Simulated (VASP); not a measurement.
Here is a VASP 6.6.1 calculation.

The input INCAR:

```
SYSTEM = TiAu
ALGO = Normal
EDIFF = 1E-7
ENCUT = 520
GGA = PS
ISIF = 2
ISMEAR = -1
ISPIN = 2
LASPH = .TRUE.
LCHARG = .FALSE.
LMAXMIX = 4
LORBIT = 11
LREAL = .FALSE.
LWAVE = .FALSE.
MAGMOM = 0.18 0
NBANDS = 22
NELM = 150
NUPDOWN = 0.18
PREC = Accurate
SIGMA = 0.05
```

File KPOINTS:

```
k-points
0
G
  10 10 10
  0 0 0
```

The input POSCAR:

```
TiAu
1.0
    3.2540000000      0.0000000000      0.0000000000
    0.0000000000      3.2540000000      0.0000000000
    0.0000000000      0.0000000000      3.2540000000
Ti Au
1 1
Direct
    0.5000000000      0.5000000000      0.5000000000
    0.0000000000      0.0000000000      0.0000000000
```

Potentials or basis: VASP PAW PBE potentials, release 64 (Ti_sv, Au).

The run is started by

```bash
$ cat potpaw_PBE.64/Ti_sv/POTCAR potpaw_PBE.64/Au/POTCAR > POTCAR
$ mpirun -np 1 vasp_std > vasp.out
```

(1) Predict the pressure.

Answers

(1) -5.0 GPa.

Caveat: the cell stands under tension; the PAW data sets were made with another functional, which shifts forces and pressure a little; the total moment is fixed, so each spin has its own Fermi level and the state may be an excited one.

Timing: the PBEsol single point behind this (2 atoms in its input) needed 45 s of wall time on one MPI rank of AMD EPYC 9R45 (Zen 5). The host was shared, so the time is rough.
